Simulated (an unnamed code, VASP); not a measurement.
# Si2W: VASP beside the unnamed code, part 2 of 2

One calculation is typed for both programs; each brings its own data sets. How far apart do they land? Of the first pair: The structure shown is the end of the unnamed-code relaxation below.

VASP 6.6.1 and the unnamed code.

So far. Step 3 (VASP: single point, PBEsol, cell relaxed in part, pair …): The run ends at a pressure of -8.79 GPa, with forces up to 0.0076 eV/Å.

## 6. VASP: single point, PBEsol, start cell, pair 2

Level of this step: PBEsol; plane waves and PAW (Si, W) (VASP).

The same cell, functional, mesh and smearing now go to VASP, with its own data sets.

Input file INCAR:

```
SYSTEM = Si2W
PREC = Accurate
ENCUT = 520
EDIFF = 1E-06
NELM = 120
ISMEAR = 1
SIGMA = 0.2
LREAL = .FALSE.
ALGO = Normal
GGA = PS
NBANDS = 13
LASPH = .TRUE.
LORBIT = 11
LWAVE = .FALSE.
LCHARG = .FALSE.
ISIF = 2
GGA_COMPAT = .FALSE.
KPAR = 2
```

Input file POSCAR:

```
Si2W
1.0
   -1.5917410000      1.5917410000      3.9163270000
    1.5917410000     -1.5917410000      3.9163270000
    1.5917410000      1.5917410000     -3.9163270000
Si W
2 1
Direct
    0.3329711743      0.3329711743      0.0000000000
    0.6670288257      0.6670288257      0.0000000000
    0.0000000000      0.0000000000      0.0000000000
```

Input file KPOINTS:

```
Automatic mesh
0
Gamma
20 20 20
0 0 0
```

The projector-augmented-wave data sets are Si and W (PBE family, release 64).

On the command line:

```bash
$ mpirun -np 2 vasp_std
```

Numbers of over 12 decimals in the logs are rounded to 6 here.

Output:

```text
[banner, memory and clock lines left out]
running    2 mpi-ranks, on    1 nodes
[...]
[... a notice as in an earlier step ...]

 LDA part: xc-table for (Slater+PW92), standard interpolation
 POSCAR, INCAR and KPOINTS ok, starting setup
[...]
entering main loop
       N       E                     dE             d eps       ncg     rms          rms(c)
DAV:   1     0.276067137950E+02    0.27607E+02   -0.60645E+03 16706   0.939E+02
DAV:   2    -0.251723353966E+02   -0.52779E+02   -0.48239E+02 20531   0.189E+02
DAV:   3    -0.275673305930E+02   -0.23950E+01   -0.23221E+01 22814   0.326E+01
DAV:   4    -0.276001800290E+02   -0.32849E-01   -0.32800E-01 19674   0.437E+00
[...]
DAV:  10    -0.267174957790E+02    0.35301E-04   -0.34123E-04 21108   0.117E-01    0.605E-02
DAV:  11    -0.267174778546E+02    0.17924E-04   -0.52940E-05 20933   0.505E-02    0.214E-02
DAV:  12    -0.267174780541E+02   -0.19958E-06   -0.16397E-06 15181   0.102E-02
   1 F= -.26717478E+02 E0= -.26717753E+02  d E =0.823896E-03
```

Parts of OUTCAR (step 6):

```text
  Total        0.7039589      0.7039589     -0.1223279      0.0000000     -0.0000000      0.0000000
  in kB       28.4167333     28.4167333     -4.9380128      0.0000000     -0.0000000      0.0000000
  external PRESSURE =      17.2984846 kB  Pullay stress =       0.0000000 kB

 POSITION                                       TOTAL-FORCE (eV/Angst)
 -----------------------------------------------------------------------------------
      0.00000      0.00000      2.60805        -0.000000     -0.000000      0.233964
      0.00000      0.00000      5.22461        -0.000000     -0.000000     -0.233964
      0.00000      0.00000      0.00000         0.000000      0.000000      0.000000
 -----------------------------------------------------------------------------------
    total drift:                                0.000000      0.000000     -0.000000

  FREE ENERGIE OF THE ION-ELECTRON SYSTEM (eV)
  ---------------------------------------------------
  free  energy   TOTEN  =       -26.7174780541 eV

  energy  without entropy=      -26.7183019506  energy(sigma->0) =      -26.71775269

[... 1 part as in an earlier step ...]

[... 2 further parts left out ...]
[key lines of the parts left out:]
E-fermi :  10.7042
```

The run ends at a pressure of 1.73 GPa, with forces up to 0.23 eV/Å.

## 7. Comparison

What differs besides the data sets and the points named for the pairs above, as far as they apply: the data sets hold 22 valence electrons in the unnamed code (on its PAW soft_1 files) and 14 in VASP; the cutoff is 420 eV in the unnamed code and 520 eV in VASP. Total energies have different zeros and are not compared.

Forces (eV/Å; atoms numbered as in POSCAR):

```tsv
atom	unnamed code x, y, z	VASP x, y, z
Si1	0.000, 0.000, 0.228	0.000, 0.000, 0.234
Si2	0.000, 0.000, -0.228	0.000, 0.000, -0.234
W3	0.000, 0.000, 0.000	0.000, 0.000, 0.000
```

The forces differ by 2.9 meV/Å r.m.s., which is 2.7 % of the r.m.s. force of 0.110 eV/Å (both taken over all components).

## 8. The unnamed code: relaxation, PBEsol

This run makes the geometry at which the two programs are then compared.

The structure compared here is the end of the unnamed-code relaxation.

This is the run of step 5 again, met here at its other cell.

## 9. VASP: single point, PBEsol, cell relaxed in part, pair 3

The same cell, functional, mesh and smearing now go to VASP, with its own data sets.

Edit INCAR of step 6 so:

```diff
@@ -2,3 +2,3 @@
 PREC = Accurate
-ENCUT = 520
+ENCUT = 600
 EDIFF = 1E-06
```

Input file POSCAR:

```
Si2W
1.0
   -1.5957210658      1.5957210658      3.8968147422
    1.5957210658     -1.5957210658      3.8968147422
    1.5957210658      1.5957210658     -3.8968147422
Si W
2 1
Direct
    0.3343714735      0.3343714735      0.0000000000
    0.6656285265      0.6656285265      0.0000000000
    0.0000000000      0.0000000000      0.0000000000
```

KPOINTS is that of step 6.

On the command line:

```bash
$ mpirun -np 2 vasp_std
```

Output:

```text
[... set-up lines as in an earlier step ...]
 entering main loop
       N       E                     dE             d eps       ncg     rms          rms(c)
DAV:   1     0.334299572488E+02    0.33430E+02   -0.66113E+03 16666   0.106E+03
DAV:   2    -0.247753060290E+02   -0.58205E+02   -0.53072E+02 20323   0.203E+02
DAV:   3    -0.275609884108E+02   -0.27857E+01   -0.26953E+01 22898   0.353E+01
DAV:   4    -0.276009691659E+02   -0.39981E-01   -0.39918E-01 20008   0.478E+00
[...]
DAV:  10    -0.267223397961E+02    0.33473E-04   -0.31698E-04 21140   0.114E-01    0.589E-02
DAV:  11    -0.267223236372E+02    0.16159E-04   -0.47305E-05 20977   0.487E-02    0.206E-02
DAV:  12    -0.267223238091E+02   -0.17191E-06   -0.15061E-06 14617   0.984E-03
   1 F= -.26722324E+02 E0= -.26722618E+02  d E =0.882415E-03
```

Hardware: 2 MPI ranks of AMD EPYC 7R43 (Zen 3), shared host.

From OUTCAR (step 9):

```text
  Total        0.5321514      0.5321514      0.5306501      0.0000000      0.0000000     -0.0000000
  in kB       21.4813772     21.4813772     21.4207733      0.0000000      0.0000000     -0.0000000
  external PRESSURE =      21.4611759 kB  Pullay stress =       0.0000000 kB

 POSITION                                       TOTAL-FORCE (eV/Angst)
 -----------------------------------------------------------------------------------
      0.00000      0.00000      2.60597        -0.000000     -0.000000      0.003246
      0.00000      0.00000      5.18766         0.000000      0.000000     -0.003246
      0.00000      0.00000      0.00000         0.000000      0.000000      0.000000
 -----------------------------------------------------------------------------------
    total drift:                                0.000000      0.000000     -0.000000

  FREE ENERGIE OF THE ION-ELECTRON SYSTEM (eV)
  ---------------------------------------------------
  free  energy   TOTEN  =       -26.7223238091 eV

  energy  without entropy=      -26.7232062240  energy(sigma->0) =      -26.72261795

[... 1 part as in an earlier step ...]

[... 2 further parts left out ...]
[key lines of the parts left out:]
E-fermi :  10.6713
```

The run ends at a pressure of 2.15 GPa, with forces up to 0.0032 eV/Å.

## 10. Comparison

What differs besides the data sets and the points named for the pairs above, as far as they apply: the data sets hold 22 valence electrons in the unnamed code (on its PAW soft_1 files) and 14 in VASP. Total energies have different zeros and are not compared.

The two programs side by side:

```tsv
quantity	unnamed code	VASP	difference
pressure (GPa)	2.38	2.15	+0.24
```

The largest component of a force difference here is 3 meV/Å.

## 11. Summary of results

```
difference in pressure (single point, PBEsol, cell relaxed in part, pair 1) : 0.44 GPa
r.m.s. force difference (single point, PBEsol, start cell, pair 2)          : 2.9 meV/Å
difference in pressure (single point, PBEsol, cell relaxed in part, pair 3) : 0.24 GPa
```

The difference in pressure is 0.44 GPa (single point, PBEsol, cell relaxed in part, pair 1), within the 1 GPa picked in this series as the mark of a large difference. The data sets hold unlike numbers of valence electrons (22 in the unnamed code and 14 in VASP), so part of the differences may come from the potentials. 1 further pair of this series is not shown here. How closely two codes agree says nothing of how well the functional describes the real material.

[Lines on the potential files, build, host, timing and source positions are cut from VASP's logs without a mark.]

[Logs are printed without paths, hosts, clocks, repeated set-up lines and the standing remarks that a program may print on its own settings, such as how far it seeks lower states.]

[Hosts, paths, dates, database ids (printed as entryN), source tags and the programs' standing remarks are cut or masked in the printed files.]

[VASP runs that did not converge can be left out without a line of their own.]
